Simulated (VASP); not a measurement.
# RPA total energies of C (Graphite 3R), part 7 of 8

Aim: total energies of C (Graphite 3R) from exact exchange and RPA correlation, beside cheaper functionals. The scan starts from a database cell, scaled to the smallest volume of the series. The cell has space group R-3m. The start is a cell from a database of measured crystal structures.

VASP 6.6.1, plane waves and PAW; the level of theory is named at each step.

So far. Step 28 (Comparison: r2SCAN, volume ratio 1.02): Its energy is -18.9258 eV an atom, on a zero of its own. Step 29 (Orbitals for comparison: HSE06, volume ratio 1.02): The run ends at a pressure of -9.40 GPa, with forces up to 0.92 eV/Å.

The database entry behind the starting cell is an old determination (1942), so it need not match the best structure at ambient conditions.

### Step 30. Comparison: HSE06, volume ratio 1.02

This step: HSE06; plane waves and PAW (C_GW) (VASP 6.6.1).

The comparison at this point.

INCAR reads:

```
SYSTEM = C
PREC = Accurate
ENCUT = 560
EDIFF = 1E-06
NELM = 100
ISMEAR = 0
SIGMA = 0.05
LREAL = .FALSE.
ALGO = Normal
LHFCALC = .TRUE.
AEXX = 0.25
GGA = PE
HFSCREEN = 0.2
LASPH = .TRUE.
NBANDS = 10
PRECFOCK = Fast
LWAVE = .FALSE.
LCHARG = .FALSE.
KPAR = 4
```

POSCAR reads:

```
C
1.0
    1.2361615889      0.7136982261      3.3691777345
   -1.2361615889      0.7136982261      3.3691777345
    0.0000000000     -1.4273964522      3.3691777345
C
2
Direct
    0.8360000000      0.8360000000      0.8360000000
    0.1640000000      0.1640000000      0.1640000000
```

KPOINTS reads:

```
Automatic mesh
0
Gamma
8 8 8
0 0 0
```

PAW data sets: C_GW (LDA family, release 64).

The run starts from files that an earlier step left in the folder.

Started as:

```console
> mpirun -np 4 vasp_std
```

Log:

```text
[... set-up lines as in an earlier step ...]
 entering main loop
       N       E                     dE             d eps       ncg     rms          rms(c)
DAV:   1    -0.212181347364E+02   -0.21218E+02   -0.61764E-01  1846   0.130E+01    0.478E-01
DAV:   2    -0.212202610713E+02   -0.21263E-02   -0.59371E-03  1536   0.618E-01    0.304E-01
DAV:   3    -0.212196142375E+02    0.64683E-03   -0.40357E-04  1758   0.237E-01    0.177E-01
DAV:   4    -0.212194118296E+02    0.20241E-03   -0.92146E-05  1872   0.135E-01    0.103E-01
DAV:   5    -0.212193504204E+02    0.61409E-04   -0.22610E-05  1966   0.717E-02    0.604E-02
DAV:   6    -0.212193320118E+02    0.18409E-04   -0.63674E-06  1758   0.387E-02    0.356E-02
DAV:   7    -0.212193268881E+02    0.51237E-05   -0.21032E-06  1416   0.216E-02    0.210E-02
DAV:   8    -0.212193257396E+02    0.11484E-05   -0.75451E-07  1220   0.124E-02    0.125E-02
DAV:   9    -0.212193256789E+02    0.60738E-07   -0.30258E-07   750   0.726E-03
   1 F= -.21219326E+02 E0= -.21219326E+02  d E =-.149262E-11
```

Wall time 3 min (4 MPI ranks of Intel Xeon Platinum 8559C (Emerald Rapids), shared host); peak memory 0.98 GiB.

OUTCAR, selected parts (step 30):

```text
 POSITION                                       TOTAL-FORCE (eV/Angst)
 -----------------------------------------------------------------------------------
      0.00000      0.00000      8.44990         0.000000      0.000000     -0.975515
      0.00000      0.00000      1.65764         0.000000     -0.000000      0.975515
 -----------------------------------------------------------------------------------
    total drift:                               -0.000000      0.000000     -0.000000

  FREE ENERGIE OF THE ION-ELECTRON SYSTEM (eV)
  ---------------------------------------------------
  free  energy   TOTEN  =       -21.2193256789 eV

  energy  without entropy=      -21.2193256789  energy(sigma->0) =      -21.21932568

[... 2 parts as in an earlier step ...]

[... 1 further part left out ...]
[key lines of the parts left out:]
E-fermi :   4.1446
```

Its energy is -10.6097 eV an atom, on a zero of its own.

### Step 31. Orbitals, volume ratio 1.06

This step: LDA; plane waves and PAW (C_GW) (VASP 6.6.1).

The same chain follows at a volume ratio of 1.06.

INCAR reads:

```
SYSTEM = C
PREC = Accurate
ENCUT = 560
EDIFF = 1E-08
NELM = 100
ISMEAR = 0
SIGMA = 0.05
LREAL = .FALSE.
ALGO = Normal
GGA = CA
NBANDS = 10
LORBIT = 11
LWAVE = .TRUE.
LCHARG = .FALSE.
KPAR = 4
```

POSCAR reads:

```
C
1.0
    1.2521138204      0.7229082513      3.4126557910
   -1.2521138204      0.7229082513      3.4126557910
    0.0000000000     -1.4458165026      3.4126557910
C
2
Direct
    0.8360000000      0.8360000000      0.8360000000
    0.1640000000      0.1640000000      0.1640000000
```

KPOINTS is that of step 30.

Started as:

```console
> mpirun -np 4 vasp_std
```

Log:

```text
[... set-up lines as in an earlier step ...]
 entering main loop
       N       E                     dE             d eps       ncg     rms          rms(c)
DAV:   1     0.207793252477E+02    0.20779E+02   -0.46422E+03  1324   0.781E+02
DAV:   2    -0.202123916441E+02   -0.40992E+02   -0.38226E+02  1852   0.228E+02
DAV:   3    -0.213428719962E+02   -0.11305E+01   -0.11259E+01  1766   0.278E+01
DAV:   4    -0.213477051270E+02   -0.48331E-02   -0.48321E-02  1720   0.208E+00
[...]
DAV:  11    -0.201660816805E+02   -0.15680E-06   -0.16644E-06  1552   0.127E-02    0.644E-04
DAV:  12    -0.201660816652E+02    0.15349E-07   -0.86598E-08  1594   0.219E-03    0.115E-04
DAV:  13    -0.201660816662E+02   -0.10064E-08   -0.17671E-09   986   0.363E-04
   1 F= -.20166082E+02 E0= -.20166082E+02  d E =-.888207E-11
 writing wavefunctions
```

Run time: 5.4 s. Hardware: 4 MPI ranks; peak memory 0.5 GiB.

Parts of OUTCAR (step 31):

```text
  Total       -3.1459966     -3.1459966     -0.1562698      0.0000000      0.0000000      0.0000000
  in kB     -271.9556651   -271.9556651    -13.5087380      0.0000000      0.0000000      0.0000000
  external PRESSURE =    -185.8066894 kB  Pullay stress =       0.0000000 kB

 POSITION                                       TOTAL-FORCE (eV/Angst)
 -----------------------------------------------------------------------------------
      0.00000      0.00000      8.55894         0.000000     -0.000000     -0.935601
      0.00000      0.00000      1.67903         0.000000      0.000000      0.935601
 -----------------------------------------------------------------------------------
    total drift:                                0.000000     -0.000000      0.000000

  FREE ENERGIE OF THE ION-ELECTRON SYSTEM (eV)
  ---------------------------------------------------
  free  energy   TOTEN  =       -20.1660816662 eV

  energy  without entropy=      -20.1660816662  energy(sigma->0) =      -20.16608167

[... 1 part as in an earlier step ...]

[... 2 further parts left out ...]
[key lines of the parts left out:]
E-fermi :   3.7509
```

The run ends at a pressure of -18.58 GPa, with forces up to 0.94 eV/Å.

### Step 32. Exact exchange, volume ratio 1.06

This step: Hartree-Fock energy on LDA orbitals; plane waves and PAW (C_GW) (VASP 6.6.1).

Exact exchange at this point.

INCAR reads:

```
SYSTEM = C
PREC = Accurate
ENCUT = 560
ISMEAR = 0
SIGMA = 0.05
LREAL = .FALSE.
GGA = CA
NBANDS = 10
ALGO = Eigenval
NELM = 1
LHFCALC = .TRUE.
AEXX = 1
ALDAC = 0
AGGAC = 0
PRECFOCK = Normal
LWAVE = .FALSE.
LCHARG = .FALSE.
```

POSCAR is that of step 31.

KPOINTS is that of step 31.

The run starts from files that an earlier step left in the folder.

Started as:

```console
> mpirun -np 4 vasp_std
```

Log:

```text
[... set-up lines as in an earlier step ...]
 entering main loop
       N       E                     dE             d eps       ncg     rms          rms(c)
EIG:   1    -0.304382902737E+02   -0.30438E+02    0.00000E+00     0   0.000E+00
   1 F= -.30438290E+02 E0= -.30438290E+02  d E =-.223274E-24
```

It took 1.9 min on 4 MPI ranks; peak memory 0.49 GiB; 7.3 min of CPU time.

From OUTCAR (step 32):

```text
 POSITION                                       TOTAL-FORCE (eV/Angst)
 -----------------------------------------------------------------------------------
      0.00000      0.00000      8.55894         0.000000      0.000000     -0.991271
      0.00000      0.00000      1.67903         0.000000      0.000000      0.991271
 -----------------------------------------------------------------------------------
    total drift:                                0.000000      0.000000      0.000000

  FREE ENERGIE OF THE ION-ELECTRON SYSTEM (eV)
  ---------------------------------------------------
  free  energy   TOTEN  =       -30.4382902737 eV

  energy  without entropy=      -30.4382902737  energy(sigma->0) =      -30.43829027

[... 2 parts as in an earlier step ...]

[... 1 further part left out ...]
[key lines of the parts left out:]
E-fermi :   3.8912
```

The Hartree-Fock energy on these orbitals is -15.2191 eV an atom.

### Step 33. Empty bands, volume ratio 1.06

This step: LDA; plane waves and PAW (C_GW) (VASP 6.6.1).

The empty bands are made again, for the run that follows.

INCAR reads:

```
SYSTEM = C
PREC = Accurate
ENCUT = 560
ISMEAR = 0
SIGMA = 0.05
LREAL = .FALSE.
GGA = CA
NBANDS = 564
ALGO = Exact
NELM = 1
LWAVE = .TRUE.
LCHARG = .FALSE.
LOPTICS = .TRUE.
NEDOS = 1000
CSHIFT = 0.1
```

POSCAR is that of step 32.

KPOINTS is that of step 32.

Started as:

```console
> mpirun -np 4 vasp_std
```

Log:

```text
[banner, memory and clock lines left out]
running    4 mpi-ranks, on    1 nodes
[...]
LDA part: xc-table for (Slater(with rela. corr.)+CA(PZ))
 , standard interpolation
 found WAVECAR, reading the header
  number of bands has changed, file:    10 present:   564
  trying to continue reading WAVECAR, but it might fail
 POSCAR, INCAR and KPOINTS ok, starting setup
[...]
reading WAVECAR
 random initialization beyond band           10
 the WAVECAR file was read successfully
 initial charge from wavefunction
 entering main loop
       N       E                     dE             d eps       ncg     rms          rms(c)
DIA:   1    -0.201660816659E+02   -0.20166E+02    0.00000E+00     0   0.000E+00
   1 F= -.20166082E+02 E0= -.20166082E+02  d E =-.279021E-21
 writing wavefunctions
 optical routines
 imaginary and real dielectric function
 recalculating local potential from charge density
 direction            1
 direction            2
 direction            3
```

Elapsed: 17 s, on 4 MPI ranks; peak memory 1.1 GiB; 64 s of CPU time.

From OUTCAR (step 33):

```text
  Total       -3.1460128     -3.1460128     -0.1564367      0.0000000     -0.0000000      0.0000000
  in kB     -271.9570652   -271.9570653    -13.5231675      0.0000000     -0.0000000      0.0000000
  external PRESSURE =    -185.8124327 kB  Pullay stress =       0.0000000 kB

 POSITION                                       TOTAL-FORCE (eV/Angst)
 -----------------------------------------------------------------------------------
      0.00000      0.00000      8.55894         0.000000     -0.000000     -0.935599
      0.00000      0.00000      1.67903         0.000000      0.000000      0.935599
 -----------------------------------------------------------------------------------
    total drift:                                0.000000     -0.000000      0.000000

  FREE ENERGIE OF THE ION-ELECTRON SYSTEM (eV)
  ---------------------------------------------------
  free  energy   TOTEN  =       -20.1660816659 eV

  energy  without entropy=      -20.1660816659  energy(sigma->0) =      -20.16608167

[... 1 part as in an earlier step ...]

[... 2 further parts left out ...]
[key lines of the parts left out:]
E-fermi :   3.8647
```

WAVECAR now holds 564 bands for 8 electrons.

### Step 34. RPA correlation, volume ratio 1.06

This step: RPA correlation on LDA orbitals; plane waves and PAW (C_GW) (VASP 6.6.1).

RPA correlation at this point.

INCAR reads:

```
SYSTEM = C
PREC = Accurate
ENCUT = 560
ISMEAR = 0
SIGMA = 0.05
LREAL = .FALSE.
GGA = CA
NBANDS = 564
ALGO = ACFDT
ENCUTGW = 160
NOMEGA = 12
PRECFOCK = Fast
LWAVE = .FALSE.
LCHARG = .FALSE.
```

POSCAR is that of step 33.

KPOINTS is that of step 33.

Started as:

```console
> mpirun -np 4 vasp_std
```

Log:

```text
[banner, memory and clock lines left out]
running    4 mpi-ranks, on    1 nodes
[...]
LDA part: xc-table for (Slater(with rela. corr.)+CA(PZ))
 , standard interpolation
 found WAVECAR, reading the header
 POSCAR, INCAR and KPOINTS ok, starting setup
[...]
reading WAVECAR
 the WAVECAR file was read successfully
 initial charge from wavefunction
 available memory per node:    256.69 GB, setting MAXMEM to    262846

 The Fermi energy was updated, please check that it is located mid-gap
 values below the HOMO (VB) or above the LUMO (CB) will cause erroneous energies
 E-fermi :   4.2173

 the WAVEDER file was read successfully
 set NWRITE>2 for more details about minimax calculation
 number of imaginary grid points requested:      12
 number of distinct grids requested:  1
 quadrature errors minimized for energies in [ 0.135E+01, 0.571E+03 ]
 bosonic grid (T=0, re) determined with error: 0.1301E-06
 bosonic grid (re): 0.1301E-06
       0.3326       1.0891       2.1537       3.8605       6.7919
[...]
NQ=  59   -0.3750   -0.3750    0.2500,
|.........|.........|.........|.........
 performed     811958000 updates of chi_q(r,r)
 total number of BLAS operations      47630.24 Gflops
NQ=  60    0.3750    0.3750    0.3750,
|.........|.........|.........|.........
 performed     825720000 updates of chi_q(r,r)
 total number of BLAS operations      48482.86 Gflops
NQ=  61    0.5000    0.3750    0.3750,
|.........|.........|.........|.........
 performed     839482000 updates of chi_q(r,r)
 total number of BLAS operations      49394.60 Gflops
NQ=  62   -0.3750    0.3750    0.3750,
|.........|.........|.........|.........
 performed     853244000 updates of chi_q(r,r)
 total number of BLAS operations      50286.41 Gflops
NQ=  63    0.5000    0.5000    0.3750,
|.........|.........|.........|.........
 performed     867006000 updates of chi_q(r,r)
 total number of BLAS operations      51139.03 Gflops
NQ=  64   -0.3750    0.5000    0.3750,
|.........|.........|.........|.........
 performed     880768000 updates of chi_q(r,r)
 total number of BLAS operations      51991.65 Gflops
NQ=  65    0.5000    0.5000    0.5000,
|.........|.........|.........|.........
 performed     894530000 updates of chi_q(r,r)
 total number of BLAS operations      52805.95 Gflops
 entering main loop
```

It took 11 min on 4 MPI ranks; peak memory 3.6 GiB.

Parts of OUTCAR (step 34):

```text
      cutoff energy     smooth cutoff   RPA   correlation   Hartree contr. to MP2
---------------------------------------------------------------------------------
            160.000           128.000      -12.1056120304      -19.7312406429
            152.381           121.905      -11.9827023293      -19.5889042086
            145.125           116.100      -11.8521702669      -19.4357404251
            138.214           110.571      -11.7144681973      -19.2715615429
            131.632           105.306      -11.5689742457      -19.0949385781
            125.364           100.291      -11.4157157972      -18.9052566844
            119.394            95.516      -11.2550305615      -18.7022942394
            113.709            90.967      -11.0862014761      -18.4847328114
  linear regression

[... 2 parts as in an earlier step ...]

[... 2 further parts left out ...]
[key lines of the parts left out:]
E-fermi :   4.2173
```

Extrapolated by the program to an infinite response cutoff, the correlation energy is -6.8102 eV an atom, -31 meV against the point before. With exact exchange the total is -22.0293 eV an atom.

### Step 35. Comparison: r2SCAN, volume ratio 1.06

This step: r2SCAN; plane waves and PAW (C_GW) (VASP 6.6.1).

The comparison at this point.

INCAR reads:

```
SYSTEM = C
PREC = Accurate
ENCUT = 560
EDIFF = 1E-06
NELM = 100
ISMEAR = 0
SIGMA = 0.05
LREAL = .FALSE.
ALGO = Normal
METAGGA = R2SCAN
LASPH = .TRUE.
NBANDS = 10
LWAVE = .FALSE.
LCHARG = .FALSE.
KPAR = 4
```

POSCAR is that of step 34.

KPOINTS is that of step 34.

Started as:

```console
> mpirun -np 4 vasp_std
```

Log:

```text
[... set-up lines as in an earlier step ...]
 entering main loop
       N       E                     dE             d eps       ncg     rms          rms(c)
DAV:   1     0.698876138789E+00    0.69888E+00   -0.47496E+03  1324   0.801E+02
DAV:   2    -0.404172816502E+02   -0.41116E+02   -0.38331E+02  1900   0.230E+02
DAV:   3    -0.415472473665E+02   -0.11300E+01   -0.11258E+01  1756   0.280E+01
DAV:   4    -0.415521744402E+02   -0.49271E-02   -0.49263E-02  1730   0.210E+00
[...]
DAV:  10    -0.378043846174E+02   -0.18072E-04   -0.15511E-05  1554   0.365E-02    0.508E-03
DAV:  11    -0.378043861164E+02   -0.14989E-05   -0.72688E-07  1576   0.847E-03    0.445E-04
DAV:  12    -0.378043860055E+02    0.11087E-06   -0.33203E-08   824   0.167E-03
   1 F= -.37804386E+02 E0= -.37804386E+02  d E =-.139271E-13
```

Run time: 19 s. Hardware: 4 MPI ranks; peak memory 0.59 GiB.

From OUTCAR (step 35):

```text
  Total       -2.7253938     -2.7253938      0.0304146      0.0000000      0.0000000      0.0000000
  in kB     -235.5966575   -235.5966575      2.6291870      0.0000000      0.0000000      0.0000000
  external PRESSURE =    -156.1880427 kB  Pullay stress =       0.0000000 kB

 POSITION                                       TOTAL-FORCE (eV/Angst)
 -----------------------------------------------------------------------------------
      0.00000      0.00000      8.55894         0.000000      0.000000     -0.936536
      0.00000      0.00000      1.67903         0.000000     -0.000000      0.936536
 -----------------------------------------------------------------------------------
    total drift:                                0.000000     -0.000000      0.000000

  FREE ENERGIE OF THE ION-ELECTRON SYSTEM (eV)
  ---------------------------------------------------
  free  energy   TOTEN  =       -37.8043860055 eV

  energy  without entropy=      -37.8043860055  energy(sigma->0) =      -37.80438601

[... 2 parts as in an earlier step ...]

[... 1 further part left out ...]
[key lines of the parts left out:]
E-fermi :   3.9463
```

Its energy is -18.9022 eV an atom, on a zero of its own.

### Step 36. Orbitals for comparison: HSE06, volume ratio 1.06

This step: LDA; plane waves and PAW (C_GW) (VASP 6.6.1).

Starting orbitals, as before.

INCAR reads:

```
SYSTEM = C
PREC = Accurate
ENCUT = 560
EDIFF = 1E-05
NELM = 100
ISMEAR = 0
SIGMA = 0.05
LREAL = .FALSE.
ALGO = Normal
GGA = CA
NBANDS = 10
LORBIT = 11
LWAVE = .TRUE.
LCHARG = .FALSE.
KPAR = 4
```

POSCAR is that of step 35.

KPOINTS is that of step 35.

Started as:

```console
> mpirun -np 4 vasp_std
```

Log:

```text
[... set-up lines as in an earlier step ...]
 entering main loop
       N       E                     dE             d eps       ncg     rms          rms(c)
[... 9 cycles as in an earlier step ...]
DAV:  10    -0.201660815234E+02   -0.49829E-05   -0.33041E-05  1648   0.486E-02
   1 F= -.20166082E+02 E0= -.20166082E+02  d E =-.835300E-11
 writing wavefunctions
```

The job ended after 3.6 s (4 MPI ranks; peak memory 0.5 GiB; 12 s of CPU time).

(Part 7 of 8 ends here.)

[Lines on the potential files, build, host, timing and source positions are cut from VASP's logs without a mark.]

[Logs are printed without paths, hosts, clocks, repeated set-up lines and the standing remarks that a program may print on its own settings, such as how far it seeks lower states.]

[Hosts, paths, dates, database ids (printed as entryN), source tags and the programs' standing remarks are cut or masked in the printed files.]

[Pressures printed for these runs are not shown converged in the cutoff: they can be off by several GPa and have the wrong sign.]
